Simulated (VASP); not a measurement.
# Si31W (a cell with a defect) in VASP: a series of runs

Runs on Si31W (a cell with a defect). Level: PBE. Tasks: single point.

All numbers are computed with VASP 6.6.1; they aren't measurements. Logs are shortened: lines on timing, memory, paths and dates and some standing lists are left out, and cuts for length are marked.

**1. The cell of the first run**

The cell holds a defect, 32 atoms: a = 9.474 Å, b = 9.474 Å, c = 9.474 Å, α = 109.47°, β = 109.47°, γ = 109.47°.

**2. Single point, PBE**

Input file INCAR:

```
SYSTEM = Si31W
ALGO     = Normal         ! electronic algorithm
EDIFF    = 1E-6           ! SCF threshold, eV
ENCUT    = 400            ! plane-wave cutoff, eV
GGA      = PE             ! functional
GGA_COMPAT= .FALSE.      
ISIF     = 2              ! what is computed and relaxed
ISMEAR   = 0              ! smearing method
LASPH    = .TRUE.         ! aspherical terms in the spheres
LCHARG   = .FALSE.        ! write CHGCAR
LREAL    = Auto         
LWAVE    = .FALSE.        ! write WAVECAR
NBANDS   = 91             ! bands
NELECT   = 140.0        
NELM     = 120            ! most SCF steps
PREC     = Accurate       ! precision mode
SIGMA    = 0.01           ! smearing width, eV
```

Input file KPOINTS:

```
Automatic mesh
0
Gamma
  1 1 1
  0.25 0.25 0.25
```

Input file POSCAR:

```
Si31W
1.0
   -5.4697269700      5.4697269700      5.4697269700
    5.4697269700     -5.4697269700      5.4697269700
    5.4697269700      5.4697269700     -5.4697269700
Si W
31 1
Direct
    0.0006051976     -0.0007332882      0.2515392155
    0.0007586012      0.2504089433      0.0010897766
    0.0001308651      0.4989980328      0.7510876062
    0.0000799924      0.7499083564      0.5007096879
    0.2513051211     -0.0006831631      0.0010364917
    0.2494437243      0.2481612783      0.7494383136
    0.2485642666      0.4987803294      0.5002906213
    0.2496828600      0.7481083686      0.2499800731
    0.5003457605     -0.0013994199      0.7511789079
    0.5004167459      0.2481550897      0.5009922597
    0.5004167402      0.4988802856      0.2488965072
    0.5003092652      0.7497798698      0.0002280244
    0.7509232929     -0.0013294082      0.5006398745
    0.7490948245      0.2481092057      0.2498191899
    0.7511910319      0.4989848418      0.0002428884
    0.7516104221      0.7504393615      0.7519047180
    0.0000258561     -0.0009270915      0.5004205145
   -0.0016777950      0.2487447779      0.2503612561
    0.0006606706      0.4993014386      0.0005446874
    0.0019870562      0.7506325928      0.7522153594
    0.2505352110     -0.0024462516      0.2508401658
    0.2501734290      0.2488636506     -0.0011049395
    0.2488727107      0.4990141541      0.7506127665
    0.2486122246      0.7490571985      0.5006045027
    0.5002232457     -0.0009862245      0.0005825550
    0.5002463374      0.2472924871      0.7507716787
    0.5002924836      0.7490054724      0.2489517592
    0.7521740570      0.0008852811      0.7524210813
    0.7501984315      0.2473299650      0.5006116610
    0.7506368676      0.4990315626      0.2490581345
    0.7518409364      0.7505195062      0.0021690983
    0.5001303779      0.4992161050      0.5003675136
```

Potentials or basis: VASP PAW PBE potentials, release 64 (Si, W_sv).

The run is started by

```console
cat potpaw_PBE.64/Si/POTCAR potpaw_PBE.64/W_sv/POTCAR > POTCAR
mpirun -np 1 vasp_std > vasp.out
```

OUTCAR:

```text
SYSTEM = Si31W
   EDIFF = 1E-6
   ENCUT = 400
   GGA = PE
   ISIF = 2
   ISMEAR = 0
   LASPH = .TRUE.
   LREAL = Auto
   NELECT = 140.0
   NELM = 120
   PREC = Accurate

 ion  position               nearest neighbor table
   1  0.001  0.999  0.252-  31 2.36  17 2.36  18 2.37  21 2.38
   2  0.001  0.250  0.001-  28 2.36  19 2.36  18 2.37  22 2.37
   3  0.000  0.499  0.751-  23 2.36  19 2.36  20 2.37  29 2.38
   4  0.000  0.750  0.501-  24 2.36  17 2.36  20 2.37  30 2.37
   5  0.251  0.999  0.001-  20 2.36  25 2.36  22 2.37  21 2.37
   6  0.249  0.248  0.749-  22 2.36  17 2.36  26 2.37  23 2.37
[... 24 lines left out ...]
  31  0.752  0.751  0.002-   1 2.36  16 2.37  12 2.37  15 2.37
  32  0.500  0.499  0.500-  10 2.38   7 2.38  16 2.38  11 2.38

  LATTYP: Found a body centered cubic cell.
 ALAT       =    10.9394539400

  Lattice vectors:

 A1 = (  -5.4697269700,   5.4697269700,   5.4697269700)
 A2 = (   5.4697269700,  -5.4697269700,   5.4697269700)
 A3 = (   5.4697269700,   5.4697269700,  -5.4697269700)

Analysis of symmetry for initial positions (statically):
=====================================================================
 Subroutine PRICEL returns:
 Original cell was already a primitive cell.

 Routine SETGRP: Setting up the symmetry group for a
 body centered cubic supercell.

 Subroutine GETGRP returns: Found  1 space group operations
 (whereof  1 operations were pure point group operations)
 out of a pool of 48 trial point group operations.

The static configuration has the point symmetry C_1 .

Analysis of symmetry for dynamics (positions and initial velocities):
=====================================================================
 Subroutine PRICEL returns:
 Original cell was already a primitive cell.

 Routine SETGRP: Setting up the symmetry group for a
 body centered cubic supercell.

 Subroutine GETGRP returns: Found  1 space group operations
 (whereof  1 operations were pure point group operations)
 out of a pool of 48 trial point group operations.

The dynamic configuration has the point symmetry C_1 .

 Subroutine INISYM returns: Found  1 space group operations
 (whereof  1 operations are pure point group operations),
 and found     1 'primitive' translations

----------------------------------------------------------------------------------------

                                     Primitive cell

  volume of cell :     654.5713

[... 130 lines left out ...]
   ISIF   =      2    stress and relaxation
   ISYM   =      2    0-nonsym 1-usesym 2-fastsym
   POTIM  = 0.5000    time-step for ionic-motion
   TEBEG  =    0.0;   TEEND  =   0.0 temperature during run
   PSTRESS=    0.0 pullay stress
   NELECT =     140.0000    total number of electrons
   NUPDOWN=      -1.0000    fix difference up-down
   EMIN   =  10.00;   EMAX   =-10.00  energy-range for DOS
   EFERMI =   0.00;   METHOD = LEGACY
   ISMEAR =     0;   SIGMA  =   0.01  broadening in eV -4-tet -1-fermi 0-gaus
   EFERMI_NEDOS =   21; number of points for ismear=-14 and -15
   IALGO  =     38    algorithm
   IMIX   =      4    mixing-type and parameters
     AMIX     =   0.40;   BMIX     =  1.00
     AMIX_MAG =   1.60;   BMIX_MAG =  1.00
  volume/ion in A,a.u.               =      20.46       138.04
  Fermi-wavevector in a.u.,A,eV,Ry     =   0.979036  1.850109 13.041333  0.958511
  Thomas-Fermi vector in A             =   2.109858
   LORBIT       =      0    0 simple, 1 ext, 2 COOP (PROOUT), +10 PAW based schemes
   GGA     = PE    functional components
   LHFCALC =     F    Hartree Fock is set to
   AEXX    =    0.0000 exact exchange contribution
   IVDW    =     0    specifies the selected vdW correction
   LEPSILON=     F    determine dielectric tensor
   LRPA    =     F    only Hartree local field effects (RPA)
 non-spin polarized calculation
 Gauss-broadening in eV      SIGMA  =   0.01
  energy-cutoff  :      400.00
  volume of cell :      654.57
 maximum number of plane-waves:     11872
 NGX is ok and might be reduce to    64
   NGX = 31   NGY = 31   NGZ = 31

 number of electron     139.9999984 magnetization

 Free energy of the ion-electron system (eV)
  ---------------------------------------------------
  ext. energy  EPLUGINS =         0.00000000
  ---------------------------------------------------
  free energy    TOTEN  =      -163.94251871 eV

  energy without entropy =     -163.94251871  energy(sigma->0) =     -163.94251871

 E-fermi :   6.0408     XC(G=0):  -9.4641

 val. band max:        5.9076000197   @ k =   0.2500   0.2500   0.2500
 cond. band min:       6.9860197185   @ k =   0.2500   0.2500   0.2500
 fundamental gap:      1.0784196989
 Fermi energy:         6.0408242149

 k-point     1 :       0.2500    0.2500    0.2500
  band No.  band energies     occupation
      1     -66.5254      2.00000
      2     -30.8589      2.00000
      3     -30.8586      2.00000
      4     -30.8581      2.00000
      5      -5.4568      2.00000
      6      -5.4561      2.00000
[... 74 lines left out ...]
     81       7.4462      0.00000
     82       7.4471      0.00000
 [bands above 82 left out]

------------------------ aborting loop because EDIFF is reached ----------------------------------------

  FORCE on cell =-STRESS in cart. coord.  units (eV):
  Direction    XX          YY          ZZ          XY          YZ          ZX
  --------------------------------------------------------------------------------------
  -------------------------------------------------------------------------------------
  Total       21.5878554     21.5962724     21.5938343     -0.0292437      0.0128687      0.0440276
  in kB       52.8400412     52.8606432     52.8546754     -0.0715791      0.0314984      0.1077653
  external PRESSURE =      52.8517866 kB  Pullay stress =       0.0000000 kB

 VOLUME and BASIS-vectors are now :
 -----------------------------------------------------------------------------
  energy-cutoff  :      400.00
  volume of cell :      654.57
      direct lattice vectors                 reciprocal lattice vectors
    -5.469726970  5.469726970  5.469726970     0.000000000  0.091412241  0.091412241
     5.469726970 -5.469726970  5.469726970     0.091412241  0.000000000  0.091412241
     5.469726970  5.469726970 -5.469726970     0.091412241  0.091412241  0.000000000

 POSITION                                       TOTAL-FORCE (eV/Angst)
 -----------------------------------------------------------------------------------
      6.83826     -4.08655      4.09318        -0.004682     -0.002359      0.001037
      1.37148     -1.35956      1.36786        -0.008490      0.005111     -0.003971
      6.83691      1.37958     -1.37815         0.003341      0.001095     -0.005174
      6.84010     -1.36261      1.36349         0.003517     -0.006592     -0.000325
      4.09709     -4.08575      6.83489        -0.002628     -0.002466      0.000547
      4.09221      4.10624     -1.37746         0.005192      0.004529     -0.001596
[... 24 lines left out ...]
      0.00464      0.01909      8.20564         0.001098      0.004036      0.007260
      2.73187      2.74187      2.72928        -0.004474      0.003599      0.003912
 -----------------------------------------------------------------------------------
    total drift:                               -0.005842      0.010943     -0.005671

  FREE ENERGIE OF THE ION-ELECTRON SYSTEM (eV)
  ---------------------------------------------------
  free  energy   TOTEN  =      -163.9425187090 eV

  energy  without entropy=     -163.9425187090  energy(sigma->0) =     -163.94251871
```

OSZICAR:

```text
N       E                     dE             d eps       ncg     rms          rms(c)
DAV:   1     0.384497276287E+03    0.38450E+03   -0.49555E+04   198   0.105E+03
DAV:   2    -0.132166297877E+03   -0.51666E+03   -0.49190E+03   225   0.184E+02
DAV:   3    -0.166961222612E+03   -0.34795E+02   -0.33841E+02   228   0.430E+01
DAV:   4    -0.167896956723E+03   -0.93573E+00   -0.92575E+00   220   0.810E+00
DAV:   5    -0.167921078826E+03   -0.24122E-01   -0.24080E-01   228   0.130E+00    0.254E+01
DAV:   6    -0.164893889664E+03    0.30272E+01   -0.27244E+00   204   0.389E+00    0.140E+01
DAV:   7    -0.163924284543E+03    0.96961E+00   -0.27835E+00   220   0.383E+00    0.223E+00
DAV:   8    -0.163947984750E+03   -0.23700E-01   -0.30065E-01   212   0.155E+00    0.109E+00
DAV:   9    -0.163937116492E+03    0.10868E-01   -0.84183E-02   212   0.756E-01    0.459E-01
DAV:  10    -0.163940548138E+03   -0.34316E-02   -0.88254E-03   204   0.255E-01    0.234E-01
DAV:  11    -0.163942170868E+03   -0.16227E-02   -0.22150E-03   196   0.126E-01    0.110E-01
DAV:  12    -0.163942472212E+03   -0.30134E-03   -0.70192E-04   220   0.684E-02    0.480E-02
DAV:  13    -0.163942509275E+03   -0.37063E-04   -0.17114E-04   196   0.361E-02    0.312E-02
DAV:  14    -0.163942518878E+03   -0.96028E-05   -0.25865E-05   204   0.146E-02    0.535E-03
DAV:  15    -0.163942518709E+03    0.16936E-06   -0.19644E-06   148   0.385E-03
   1 F= -.16394252E+03 E0= -.16394252E+03  d E =-.632604E-79
```

stdout:

```text
POSCAR found type information on POSCAR SiW
 POSCAR found :  2 types and      32 ions
 scaLAPACK will be used
 LDA part: xc-table for (Slater+PW92), standard interpolation
 POSCAR, INCAR and KPOINTS ok, starting setup
 FFT: planning ... GRIDC
 FFT: planning ... GRID_SOFT
 FFT: planning ... GRID
 WAVECAR not read
 entering main loop
 the old and the new charge density differ
 old charge density:   138.00000 new  140.00000
    0.254E+01
```

Wall time 3.1 min (1 thread of Intel Xeon (Emerald Rapids), shared host); peak memory 0.53 GiB.

Results:

- Free energy: -163.9425 eV
- Largest force: 0.019 eV/Å

Forces on the atoms (eV/Å):
```
Si  -0.005 -0.002  0.001
Si  -0.008  0.005 -0.004
Si   0.003  0.001 -0.005
Si   0.004 -0.007  0.000
Si  -0.003 -0.002  0.001
Si   0.005  0.005 -0.002
Si   0.013 -0.004 -0.001
Si   0.000  0.004  0.002
Si   0.010  0.008 -0.008
Si  -0.015  0.003 -0.008
Si   0.002 -0.004  0.004
Si   0.004  0.008 -0.004
Si   0.002 -0.006 -0.001
Si   0.010  0.002  0.003
Si   0.002  0.001 -0.003
Si   0.004  0.009  0.005
Si  -0.010  0.017  0.000
Si   0.001  0.002  0.004
Si   0.004 -0.007 -0.012
Si   0.006  0.000  0.000
Si   0.006 -0.006 -0.001
Si  -0.004 -0.005  0.006
Si   0.000 -0.007 -0.004
Si  -0.006  0.000  0.000
Si  -0.011 -0.008  0.002
Si  -0.002 -0.001  0.007
Si  -0.006 -0.002  0.004
Si   0.002 -0.002  0.000
Si   0.001  0.000  0.004
Si  -0.004 -0.009  0.003
Si   0.001  0.004  0.007
W   -0.004  0.004  0.004
```

Caveat: the k points lie up to 0.81 Å⁻¹ apart, too coarse for converged energies, forces and pressures; the cell carries a net charge on a neutralising background, which shifts energy and pressure; the cell is charged against a uniform background, so pressure and absolute levels hang on convention; spin-orbit coupling is left out, which moves the levels of the heavy elements.

**3. Single point, PBE**

Input file INCAR:

```
SYSTEM = Si31W
PREC = Accurate
ENCUT = 400
EDIFF = 1E-6
ISMEAR = -1
SIGMA = 0.01
LREAL = Auto
LASPH = .True.
NELM = 120
ALGO = Normal
ISIF = 2
LWAVE = .False.
LCHARG = .False.
GGA = PE
NELECT = 140.0
NBANDS = 91
GGA_COMPAT = .False.
```

KPOINTS is that of step 2.

POSCAR: that of step 2 with these lines changed.

```diff
@@ -2,5 +2,5 @@
 1.0
-   -5.4697269700      5.4697269700      5.4697269700
-    5.4697269700     -5.4697269700      5.4697269700
-    5.4697269700      5.4697269700     -5.4697269700
+   -5.4697269702      5.4697269702      5.4697269702
+    5.4697269702     -5.4697269702      5.4697269702
+    5.4697269702      5.4697269702     -5.4697269702
 Si W
```

Potentials or basis: VASP PAW PBE potentials, release 64 (Si, W_sv).

The run is started by

```console
cat potpaw_PBE.64/Si/POTCAR potpaw_PBE.64/W_sv/POTCAR > POTCAR
mpirun -np 1 vasp_std > vasp.out
```

It took 1.9 min on 1 thread of Intel Xeon (Emerald Rapids), shared host; peak memory 0.53 GiB.

The run converged. Its results:

```
Free energy   : -163.9425 eV
Largest force : 0.019 eV/Å
```

Forces on the atoms (eV/Å):
```
Si  -0.005 -0.002  0.001
Si  -0.008  0.005 -0.004
Si   0.003  0.001 -0.005
Si   0.004 -0.007  0.000
Si  -0.003 -0.002  0.001
Si   0.005  0.005 -0.002
Si   0.013 -0.004 -0.001
Si   0.000  0.004  0.002
Si   0.010  0.008 -0.008
Si  -0.015  0.003 -0.008
Si   0.002 -0.004  0.004
Si   0.004  0.008 -0.004
Si   0.002 -0.006 -0.001
Si   0.010  0.002  0.003
Si   0.002  0.001 -0.003
Si   0.004  0.009  0.005
Si  -0.010  0.017  0.000
Si   0.001  0.002  0.004
Si   0.004 -0.007 -0.012
Si   0.006  0.000  0.000
Si   0.006 -0.006 -0.001
Si  -0.004 -0.005  0.006
Si   0.000 -0.007 -0.004
Si  -0.006  0.000  0.000
Si  -0.011 -0.008  0.002
Si  -0.002 -0.001  0.007
Si  -0.006 -0.002  0.004
Si   0.002 -0.002  0.000
Si   0.001  0.000  0.004
Si  -0.004 -0.009  0.003
Si   0.001  0.004  0.007
W   -0.004  0.004  0.004
```

Levels at points of the mesh, in eV from the Fermi level:
| k point | band 66 | band 67 | band 68 | band 69 | band 70 | band 71 | band 72 | band 73 | band 74 | band 75 |
| --- | --- | --- | --- | --- | --- | --- | --- | --- | --- | --- |
| (0.25, 0.25, 0.25) | -1.41 | -1.41 | -1.41 | -0.34 | -0.34 | 0.74 | 0.74 | 0.74 | 0.81 | 0.81 |

Caveat: the k points lie up to 0.81 Å⁻¹ apart, too coarse for converged energies, forces and pressures; the cell carries a net charge on a neutralising background, which shifts energy and pressure; the cell is charged against a uniform background, so pressure and absolute levels hang on convention; spin-orbit coupling is left out, which moves the levels of the heavy elements.
